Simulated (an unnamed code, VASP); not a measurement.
# Zr3WC4 (Zr0.811W0.189C, cubic rock salt solid solution) in two plane-wave programs, part 2 of 3

One calculation is typed for both programs; each brings its own data sets. How far apart do they land? The cell is invented: As first built, before any earlier steps moved the atoms or strained the cell (in the runner's words): 1x1x1 conventional cells of the ZrC type (8 atoms: 4 C, 3 Zr, 1 W); Zr/W share their sites, the best of 600 random draws by like-pair counts in two shells; start lattice of ZrC; atoms moved at random by 0.02 A. It may not be a known or stable phase. Of the first pair: The two relaxations start from unlike cells of this crystal (the structure described is the unnamed code's start), so only their ends are compared.

VASP 6.6.1 and the unnamed code.

So far: Set-up; VASP: relaxation of cell and atoms, LDA.

## (3) the unnamed code: relaxation of cell and atoms, LDA

Level of this step: the unnamed code beside VASP: Kohn-Sham DFT, plane waves, LDA (unnamed code).

The unnamed code runs on its default PAW (the set named soft_2) files.

Its own start cell and the same functional (in two slightly different forms), mesh and smearing now go to the unnamed code, which takes its cutoff from its data sets.

Input file input.yaml:

```yaml
crystal:
  lattice:
    - [4.73, 0.0, 0.0]
    - [0.0, 4.73, 0.0]
    - [0.0, 0.0, 4.73]
  atoms:
    - { symbol: C, position: [0.00297, 0.0039, 0.99682] }
    - { symbol: C, position: [0.00331, 0.4972, 0.49981] }
    - { symbol: C, position: [0.50003, 0.00793, 0.5] }
    - { symbol: C, position: [0.49614, 0.49612, 0.00507] }
    - { symbol: Zr, position: [0.49294, 0.49801, 0.49839] }
    - { symbol: Zr, position: [0.98964, 0.99802, 0.50424] }
    - { symbol: Zr, position: [0.00097, 0.49619, 0.00292] }
    - { symbol: W, position: [0.50218, 0.00856, 0.99686] }
kpoints:
  mp_grid: { grid: [5, 5, 5] }
hamiltonian:
  xc: lda
scf:
  occupations: { method: methfessel_paxton, width: 0.15 }
output:
  forces: true
  stress: true
relax:
  f_tol: 0.02
  max_steps: 45
  cell: { stress_tol: 0.1 }
```

Started as:

```bash
$ dft run input.yaml --threads 8 --pin off --max-ram 15360MiB --backend cpu --events-out ev --progress --plain --runs-dir out
```

Numbers of over 12 decimals in the logs are rounded to 6 here.

Output:

```text
The last accepted step is kept in <dir> (removed where the run ends without a failure and the disk answers)
Engine: dft, aarch64-unknown-linux-gnu
Pseudopotentials: kind: paw
Pseudopotential: C, paw, valence charge 4, recommended cutoff 420 eV (normal), C.paw
Pseudopotential: Zr, paw, valence charge 12, recommended cutoff 420 eV (normal), Zr.paw
Pseudopotential: W, paw, valence charge 14, recommended cutoff 420 eV (normal), W.paw
Functional definition: SPW92
  exchange = slater_x
  correlation = pw_c
Crystal: 8 atoms, lattice volume = 105.824 Å³
Basis set: ecut = 420 eV, 2103 PW (Γ)
Bands: 41, of which v1, the nominal top of the filled ones, is band 33 counted from 1 (32 counted from 0)
Symmetry: 1 space group operations
Space group: P1 (ITA 1), of the structure as read, at distance tolerance 4.7e-5 Å
k-points: 63 of 125 (time reversal used)
Non-local potential: C, projectors of the file, l = 0: 2, l = 1: 2, l = 2: 1
Non-local potential: Zr, projectors of the file, l = 0: 3, l = 1: 2, l = 2: 2, l = 3: 2
Non-local potential: W, projectors of the file, l = 0: 3, l = 1: 2, l = 2: 2, l = 3: 1
PAW form: soft (Blöchl's): semilocal exchange-correlation on the pseudo side does not see the compensation charge
PAW frozen core: C, regenerated for the run's functional, and the local potential with it (the file was generated under x = pbe(κ = 0.804, μ = 0.219515), c = pbe(β = 0.066725))
PAW frozen core: Zr, regenerated for the run's functional, and the local potential with it (the file was generated under x = pbe(κ = 0.804, μ = 0.219515), c = pbe(β = 0.066725))
PAW frozen core: W, regenerated for the run's functional, and the local potential with it (the file was generated under x = pbe(κ = 0.804, μ = 0.219515), c = pbe(β = 0.066725))
PAW one-centre angular grid: C, 110 points (default); XC on 64 Gauss nodes
PAW one-centre angular grid: Zr, 590 points (default); XC on 64 Gauss nodes
PAW one-centre angular grid: W, 590 points (default); XC on 64 Gauss nodes
Initial density: superposition of atomic densities (neutral atoms: chi_scale 0, normalization atom), corrected by the library's trained network
Initial wavefunctions: pseudopotential atomic-orbital guess
Functional: x = slater, c = lda
SCF iter   1: F=—  HF=-23338.350862 eV  |F-HF|=—  |Δ(HF+E_count)|=         —  Δρ=7.42e-3  dr2=7.42e-2  ethr=1.77e-3  ⟨swp⟩=4.2  Hψ=9829  notcnv=0
preconditioner: auto → Kerker (q_TF=auto, 2.522 Å⁻¹)  [metal: Δε(μ)=0.024 eV  Ē_g=6.786 eV  σ=0.150 eV  W_gap=0.13  n_scr=26 (ndim 8)  ℏωp=21.0 eV  f_vac=0.000  D(μ)=3.23/eV (n_scr^D=26)]
SCF iter   2: F=—  HF=-23338.341913 eV  |F-HF|=—  |Δ(HF+E_count)|=   8.95e-3  S|Δr|=    0.00e0  Δρ=3.86e-3  dr2=1.88e-2  ethr=1.12e-4  ⟨swp⟩=1.0  Hψ=3087  notcnv=0
SCF iter   3: F=—  HF=-23338.339013 eV  |F-HF|=—  |Δ(HF+E_count)|=   2.90e-3  S|Δr|=    0.00e0  Δρ=5.03e-4  dr2=3.24e-4  ethr=2.85e-5  ⟨swp⟩=2.0  Hψ=2913  notcnv=0
SCF iter   4: F=—  HF=-23338.338956 eV  |F-HF|=—  |Δ(HF+E_count)|=   5.73e-5  S|Δr|=    0.00e0  Δρ=9.97e-5  dr2=1.05e-5  ethr=4.91e-7  ⟨swp⟩=2.0  Hψ=3435  notcnv=0
SCF iter   5: F=—  HF=-23338.338953 eV  |F-HF|=—  |Δ(HF+E_count)|=   3.59e-6  S|Δr|=    0.00e0  Δρ=2.17e-5  dr2=1.04e-6  ethr=1.59e-8  ⟨swp⟩=2.1  Hψ=4358  notcnv=0
SCF iter   6: F=-23338.338952 eV  HF=-23338.338952 eV  |F-HF|=3.36e-8  |Δ(HF+E_count)|=   2.81e-7  S|Δr|=    0.00e0  Δρ=5.86e-6  dr2=5.54e-8  ethr=1.52e-10  ⟨swp⟩=3.2  Hψ=10216  notcnv=0
SCF 1 converged in 6 iterations: F = -23338.338952 eV  dr2 = 5.54e-8
  greatest PAW one-centre occupation: 1.000 electrons in one spin orbital (limit 2), on the W atom at site 7 (counted from 0), in its partial waves of l = 0
relax step   1: F+E_penalty+E_count = -23338.33895232 eV  Δ(F+E_penalty+E_count) = +0.000e0 eV  max|allowed force component| = 4.951e-1 eV/Å  Δτ_max = 0.0000 Å  P = -26.217 GPa  Ω = 105.824 Å³  (6 SCF iters, dr2 threshold 1.00e-7 eV, accepted)
[...]
relax step   2: F+E_penalty+E_count = -23339.42067761 eV  Δ(F+E_penalty+E_count) = -1.082e0 eV  max|allowed force component| = 2.225e-1 eV/Å  Δτ_max = 0.0397 Å  P = +8.839 GPa  Ω = 91.156 Å³  energy of the carried Pulay correction = +2.537e-2 eV  (7 SCF iters, dr2 threshold 8.00e-7 eV, accepted)
[...]
relax step   3: F+E_penalty+E_count = -23339.48251224 eV  Δ(F+E_penalty+E_count) = -6.183e-2 eV  max|allowed force component| = 2.126e-1 eV/Å  Δτ_max = 0.0195 Å  P = -1.489 GPa  Ω = 94.375 Å³  energy of the carried Pulay correction = +1.948e-2 eV  (6 SCF iters, dr2 threshold 8.00e-7 eV, accepted)
[...]
relax step   4: F+E_penalty+E_count = -23339.49624605 eV  Δ(F+E_penalty+E_count) = -1.373e-2 eV  max|allowed force component| = 4.385e-3 eV/Å  Δτ_max = 0.0370 Å  P = -0.058 GPa  Ω = 93.863 Å³  energy of the carried Pulay correction = +2.041e-2 eV  (5 SCF iters, dr2 threshold 8.00e-7 eV, accepted)
[...]
relax step   5: F+E_penalty+E_count = -23339.49629694 eV  Δ(F+E_penalty+E_count) = -5.089e-5 eV  max|allowed force component| = 2.486e-4 eV/Å  Δτ_max = 0.0009 Å  P = -0.000 GPa  Ω = 93.843 Å³  energy of the carried Pulay correction = +2.044e-2 eV  (4 SCF iters, dr2 threshold 6.31e-8 eV, accepted)
relax step   6: F+E_penalty+E_count = -23339.48378197 eV  Δ(F+E_penalty+E_count) = +1.251e-2 eV  max|allowed force component| = 2.787e-4 eV/Å  Δτ_max = 0.0000 Å  P = -0.197 GPa  Ω = 93.843 Å³  stress off target by 2.10e-1 GPa  SCF on the basis re-selected at this cell (its energy is not comparable with the rows above)  (5 SCF iters)
[...]
relax step   7: F+E_penalty+E_count = -23339.48393881 eV  Δ(F+E_penalty+E_count) = -1.568e-4 eV  max|allowed force component| = 5.520e-4 eV/Å  Δτ_max = 0.0001 Å  P = -0.003 GPa  Ω = 93.779 Å³  energy of the carried Pulay correction = +1.169e-4 eV  (4 SCF iters, dr2 threshold 1.10e-7 eV, accepted)
[...]
relax step   8: F+E_penalty+E_count = -23339.48371001 eV  Δ(F+E_penalty+E_count) = +2.288e-4 eV  max|allowed force component| = 5.542e-4 eV/Å  Δτ_max = 0.0000 Å  P = -0.003 GPa  Ω = 93.779 Å³  stress off target by 6.55e-3 GPa  SCF on the basis re-selected at this cell (its energy is not comparable with the rows above)  (4 SCF iters)
basis re-selected at this cell: Δ(F+E_penalty+E_count) = +2.288e-4 eV, ΔP = -0.000 GPa vs the last step (what re-selecting the basis moved, of the pressure what is left beyond the Pulay correction that the steps carried, after the strain that the cell walked since its last selection, with what the two solves' SCF thresholds leave and, on support functions, any second-order correction that the steps lacked; it is no m [...]
SCF converged after 4 iterations
Stability not checked: this state was not tested for a lower state beside it, because cold or Methfessel-Paxton smearing, or corrected tetrahedra, fill the levels in a way that the test cannot read (fill_not_monotonic; see scf.lower_state_search)
Free energy (F): -23339.483710 eV
Harris-Foulkes:  -23339.483710 eV  (|F-HF|=2.55e-11)
Internal energy: -23339.482868 eV  (E = F + TS)
E sigma→0 (E₀):  -23339.483500 eV
Entropy (-TS):   -0.000842 eV (-0.105 meV/atom)
Fermi energy:    17.234336 eV
Step filling:    the computed levels leave a gap of 0.0000 eV = 0.0 smearing widths at the electron count; against every level under it full and every level over it empty, smearing changes F+E_penalty+E_count by -3.487 meV and its σ→0 estimate by -3.277 meV
--- Per-component energies (eV) ---
  E_band       = -178.680971
  E_kinetic    = 1822.173863
  E_local      = -2404.605815  (includes V_loc(G=0)·N_el)
  E_nonlocal   = 361.907964
  E_hartree    = 754.305311
  E_xc         = -947.054539
  E_vxc        = -1060.759033  (∫ρ·V_xc dr)
  E_paw        = -17220.279089  (= ΣΔE_a)
  E_vpaw       = -406.008610  (= ΣTr[D̂ρ^β])
  E_aug_tail   = 0.000022  (compensation charges beyond the density's cutoff)
  E_ewald      = -5707.576271
  E_core_change = 1.645686  (= ΣΔE_core)
  E_smearing   = -0.000842  (= −TS)
  E_closure    = 0.000000  (closes the sum)
  Σ components = -23339.483710   (vs F -23339.483710, Δ=0.00e0)
--- Forces (eV/Å), atoms counted from 1 ---
  atom   1  C     -0.00028962     0.00017671     0.00009131
  atom   2  C     -0.00015732     0.00046886    -0.00001266
  atom   3  C      0.00007924    -0.00010284     0.00013380
  atom   4  C     -0.00000121    -0.00003746    -0.00024592
  atom   5  Zr     0.00025641    -0.00055459    -0.00015859
  atom   6  Zr     0.00043519     0.00019036    -0.00019630
  atom   7  Zr     0.00004653    -0.00037587     0.00017440
  atom   8  W     -0.00036231     0.00023143     0.00021158
  max |Σ_I F_I| component: 6.91e-6 eV/Å
--- Stress (GPa, compression-positive) ---
       -0.003174      -0.003336       0.000153
       -0.003336      -0.002815       0.001049
        0.000153       0.001049      -0.003193
  P = ⅓ Tr σ = -0.0031 GPa (-0.031 kbar)
--- Relaxed structure (6 steps of the walk, 6 accepted, 2 SCFs on fresh bases) ---
  F+E_penalty+E_count = -23339.48371001 eV   max|allowed force component| = 5.542e-4 eV/Å   (the final SCF, on the basis selected at the relaxed cell)
  cell:  # Å, volume = 93.7792 Å³
    - [4.543274, 4.7854012979056665e-5, -2.1934386694857404e-6]
    - [4.7854012979056665e-5, 4.543271, -1.5055142547807262e-5]
    - [-2.1934386694857404e-6, -1.5055142547807262e-5, 4.543275]
  atoms:
    - { symbol: C, position: [-0.00147141, 0.000738394, 1.000512] }
    - { symbol: C, position: [-0.00147709, 0.500734, 0.500514] }
    - { symbol: C, position: [0.498520, 0.000744457, 0.500511] }
    - { symbol: C, position: [0.498523, 0.500748, 0.00051801] }
    - { symbol: Zr, position: [0.498518, 0.500747, 0.500516] }
    - { symbol: Zr, position: [0.998516, 1.000740, 0.500515] }
    - { symbol: Zr, position: [-0.00147757, 0.500743, 0.000512862] }
    - { symbol: W, position: [0.498528, 0.00073473, 1.000511] }
```

Elapsed: 26 s, on 8 threads of Arm Neoverse V1, shared host; peak memory 0.65 GiB.

The column dr2 measures how far the density is from self-consistency, as an energy; F and HF (Harris–Foulkes) agree once it is small.

## (4) Differences

Known differences besides the potentials themselves: the data sets hold 66 valence electrons in the unnamed code (on its default PAW (the set named soft_2) files) and 58 in VASP; the cutoff is 420 eV in the unnamed code and 600 eV in VASP; VASP's log shows a relativistic correction to its local exchange, the unnamed code's none; the unnamed code adds a Pulay correction to the stress that steers its cell, VASP none. Total energies have different zeros and are not compared.

Both answers:

```csv
quantity,unnamed code,VASP,difference
volume (Å³),93.78,93.80,-0.03 %
"edge a after relaxation, in the typed setting (Å)",4.543,4.543,+0.00 %
```

## (5) the unnamed code: relaxation, PBE

The two programs are compared at the cell with which this relaxation starts, whose forces are those of its first step. This pair takes another composition, Zr13W3C16, with 32 atoms.

The structure compared here is the start of the unnamed-code relaxation; VASP solves that cell, so the two are compared at the walk's first step.

Input file input.yaml:

```yaml
crystal:
  lattice:
    - [4.73, 0.0, 0.0]
    - [0.0, 9.46, 0.0]
    - [0.0, 0.0, 9.46]
  atoms:
    - { symbol: C, position: [0.98873, 0.00128, 0.99947] }
    - { symbol: C, position: [0.99364, 0.25147, 0.2499] }
    - { symbol: C, position: [0.51247, 0.9953, 0.2483] }
    - { symbol: C, position: [0.50021, 0.24919, 0.00138] }
    - { symbol: C, position: [0.00377, 0.00102, 0.50014] }
    - { symbol: C, position: [0.99707, 0.25039, 0.75189] }
    - { symbol: C, position: [0.50052, 0.99556, 0.75357] }
    - { symbol: C, position: [0.49791, 0.25187, 0.49895] }
    - { symbol: C, position: [0.00459, 0.49931, 0.00316] }
    - { symbol: C, position: [0.00555, 0.74865, 0.24384] }
    - { symbol: C, position: [0.50148, 0.49792, 0.25209] }
    - { symbol: C, position: [0.50162, 0.74922, 0.998] }
    - { symbol: C, position: [0.99642, 0.50311, 0.50205] }
    - { symbol: C, position: [0.99911, 0.75069, 0.75196] }
    - { symbol: C, position: [0.49924, 0.49619, 0.75352] }
    - { symbol: C, position: [0.49866, 0.74872, 0.50007] }
    - { symbol: Zr, position: [0.49598, 0.99772, 0.00049] }
    - { symbol: Zr, position: [0.49703, 0.25092, 0.25087] }
    - { symbol: Zr, position: [0.00841, 0.99946, 0.25022] }
    - { symbol: Zr, position: [0.99776, 0.25255, 0.00106] }
    - { symbol: Zr, position: [0.50169, 0.00403, 0.50065] }
    - { symbol: Zr, position: [0.00122, 0.99726, 0.74634] }
    - { symbol: Zr, position: [0.9979, 0.25025, 0.49773] }
    - { symbol: Zr, position: [0.49603, 0.50164, 0.99884] }
    - { symbol: Zr, position: [0.49761, 0.74932, 0.24773] }
    - { symbol: Zr, position: [0.00374, 0.75307, 0.00225] }
    - { symbol: Zr, position: [0.5066, 0.74587, 0.75197] }
    - { symbol: Zr, position: [0.99954, 0.50297, 0.74869] }
    - { symbol: Zr, position: [0.00356, 0.75384, 0.50137] }
    - { symbol: W, position: [0.50073, 0.24975, 0.75122] }
    - { symbol: W, position: [0.99942, 0.49765, 0.25144] }
    - { symbol: W, position: [0.50729, 0.50097, 0.50242] }
kpoints:
  mp_grid: { grid: [5, 3, 3] }
hamiltonian:
  xc: pbe
scf:
  occupations: { method: methfessel_paxton, width: 0.15 }
output:
  forces: true
  stress: true
relax:
  f_tol: 0.02
  max_steps: 45
  cell: { stress_tol: 0.1 }
```

Output:

```text
[...]
Crystal: 32 atoms, lattice volume = 423.295 Å³
Basis set: ecut = 420 eV, 8327 PW (Γ), exchange–correlation on 64×128×128 points (8 copies of the dense FFT grid, shifted against one another)
Bands: 163, of which v1, the nominal top of the filled ones, is band 131 counted from 1 (130 counted from 0)
Symmetry: 1 space group operations
[...]
- { symbol: Zr, position: [6.590839193347972e-5, 0.749678, 0.000707527] }
    - { symbol: Zr, position: [0.500773, 0.752868, 0.750266] }
    - { symbol: Zr, position: [1.001535, 0.499372, 0.749645] }
    - { symbol: Zr, position: [0.00137387, 0.745228, 0.500147] }
    - { symbol: W, position: [0.499245, 0.243895, 0.748639] }
    - { symbol: W, position: [0.976969, 0.499558, 0.242542] }
    - { symbol: W, position: [0.509646, 0.501380, 0.514274] }
[key lines of the parts left out:]
SCF converged after 5 iterations
Free energy (F): -89580.793375 eV
Fermi energy:    16.271275 eV
P = ⅓ Tr σ = -0.0729 GPa (-0.729 kbar)
```

Run time: 6.8 min. Hardware: 8 threads of Arm Neoverse V1, shared host; peak memory 3.5 GiB.

## (6) VASP: single point, PBE, start cell, pair 2

The same cell, functional, mesh and smearing now go to VASP, with its own data sets.

Input file INCAR:

```
SYSTEM = Zr13W3C16
PREC = Accurate
ENCUT = 520
EDIFF = 1E-06
NELM = 120
ISMEAR = 1
SIGMA = 0.15
LREAL = Auto
ALGO = Normal
GGA = PE
NBANDS = 144
LASPH = .TRUE.
LORBIT = 11
LWAVE = .FALSE.
LCHARG = .FALSE.
ISIF = 2
GGA_COMPAT = .FALSE.
KPAR = 4
```

Input file POSCAR:

```
Zr13W3C16
1.0
    4.7300000000      0.0000000000      0.0000000000
    0.0000000000      9.4600000000      0.0000000000
    0.0000000000      0.0000000000      9.4600000000
C Zr W
16 13 3
Direct
    0.9887315011      0.0012790698      0.9994714588
    0.9936363636      0.2514693446      0.2499048626
    0.5124735729      0.9952959831      0.2482980973
    0.5002114165      0.2491860465      0.0013847780
    0.0037632135      0.0010147992      0.5001374207
    0.9970613108      0.2503911205      0.7518921776
    0.5005285412      0.9955602537      0.7535729387
    0.4979069767      0.2518710359      0.4989534884
    0.0045877378      0.4993128964      0.0031606765
    0.0055602537      0.7486469345      0.2438372093
    0.5014799154      0.4979175476      0.2520930233
    0.5016279070      0.7492177590      0.9980021142
    0.9964270613      0.5031078224      0.5020507400
    0.9991120507      0.7506871036      0.7519556025
    0.4992389006      0.4961945032      0.7535200846
    0.4986680761      0.7487209302      0.5000739958
    0.4959830867      0.9977167019      0.0004862579
    0.4970401691      0.2509196617      0.2508668076
    0.0084143763      0.9994608879      0.2502219873
    0.9977589852      0.2525475687      0.0010570825
    0.5016913319      0.0040274841      0.5006448203
    0.0012262156      0.9972621564      0.7463424947
    0.9979069767      0.2502536998      0.4977272727
    0.4960253700      0.5016384778      0.9988372093
    0.4976109937      0.7493234672      0.2477272727
    0.0037420719      0.7530655391      0.0022515856
    0.5065961945      0.7458668076      0.7519661734
    0.9995348837      0.5029704017      0.7486892178
    0.0035517970      0.7538372093      0.5013742072
    0.5007399577      0.2497463002      0.7512156448
    0.9994291755      0.4976532770      0.2514376321
    0.5072938689      0.5009725159      0.5024207188
```

Input file KPOINTS:

```
Automatic mesh
0
Gamma
5 3 3
0 0 0
```

Potentials, in the order of the species: C, Zr_sv and W (PBE family, release 64).

Started as:

```bash
$ mpirun -np 4 vasp_std
```

Output:

```text
[banner, memory and clock lines left out]
running    4 mpi-ranks, on    1 nodes
[...]
LDA part: xc-table for (Slater+PW92), standard interpolation
 POSCAR, INCAR and KPOINTS ok, starting setup
[...]
entering main loop
       N       E                     dE             d eps       ncg     rms          rms(c)
DAV:   1     0.222723256816E+04    0.22272E+04   -0.12283E+05  6624   0.164E+03
DAV:   2    -0.993854479874E+02   -0.23266E+04   -0.22387E+04  7376   0.477E+02
DAV:   3    -0.358187458918E+03   -0.25880E+03   -0.25296E+03  9912   0.130E+02
DAV:   4    -0.377972283103E+03   -0.19785E+02   -0.19725E+02  9792   0.311E+01
[...]
DAV:  17    -0.316614866908E+03    0.50901E-05   -0.31081E-05  8256   0.169E-02    0.161E-02
DAV:  18    -0.316614865720E+03    0.11886E-05   -0.65161E-06  6936   0.809E-03    0.592E-03
DAV:  19    -0.316614865882E+03   -0.16260E-06   -0.94953E-07  4256   0.364E-03
   1 F= -.31661487E+03 E0= -.31661101E+03  d E =-.115610E-01
```

OUTCAR, selected parts (step 6):

```text
  Total      -35.9257442    -34.8586703    -33.7312449     -0.0597019     -0.2092473      0.3479562
  in kB     -135.9793440   -131.9404574   -127.6731398     -0.2259723     -0.7920035      1.3170180
  external PRESSURE =    -131.8643137 kB  Pullay stress =       0.0000000 kB

 POSITION                                       TOTAL-FORCE (eV/Angst)
 -----------------------------------------------------------------------------------
      4.67670      0.01210      9.45500         0.579350      0.005907     -0.033825
      4.69990      2.37890      2.36410         0.313633      1.002970      0.257400
      2.42400      9.41550      2.34890        -0.517683      0.462203      0.302104
      2.36600      2.35730      0.01310        -0.111577      0.213836     -0.807750
      0.01780      0.00960      4.73130        -0.072350      0.189079      0.118747
      4.71610      2.36870      7.11290        -0.028063      0.121129     -0.384131
      2.36750      9.41800      7.12880         0.009485      1.174310     -0.430929
      2.35510      2.38270      4.72010         0.128577      0.842200      0.840219
      0.02170      4.72350      0.02990        -0.259597      0.027808      0.622186
      0.02630      7.08220      2.30670        -0.181403     -0.798899      0.888515
      2.37200      4.71030      2.38480         0.021495      0.258111      0.794146
      2.37270      7.08760      9.44110        -0.045910     -0.147265      0.457666
      4.71310      4.75940      4.74940        -0.072368     -0.319343     -0.935755
      4.72580      7.10150      7.11350         0.150234     -0.261145     -0.488518
[...]
-----------------------------------------------------------------------------------
    total drift:                               -0.009770     -0.004841     -0.034824

  FREE ENERGIE OF THE ION-ELECTRON SYSTEM (eV)
  ---------------------------------------------------
  free  energy   TOTEN  =      -316.6148658823 eV

  energy  without entropy=     -316.6033048951  energy(sigma->0) =     -316.61101222

[... 3 further parts left out ...]
[key lines of the parts left out:]
E-fermi :   9.1531
```

The run ends at a pressure of -13.19 GPa, with forces up to 1.3 eV/Å.

[end of part 2 of 3]

[Lines on the potential files, build, host, timing and source positions are cut from VASP's logs without a mark.]

[Logs are printed without paths, hosts, clocks, repeated set-up lines and the standing remarks that a program may print on its own settings, such as how far it seeks lower states.]

[Hosts, paths, dates, database ids (printed as entryN), source tags and the programs' standing remarks are cut or masked in the printed files.]

[VASP runs that did not converge can be left out without a line of their own.]
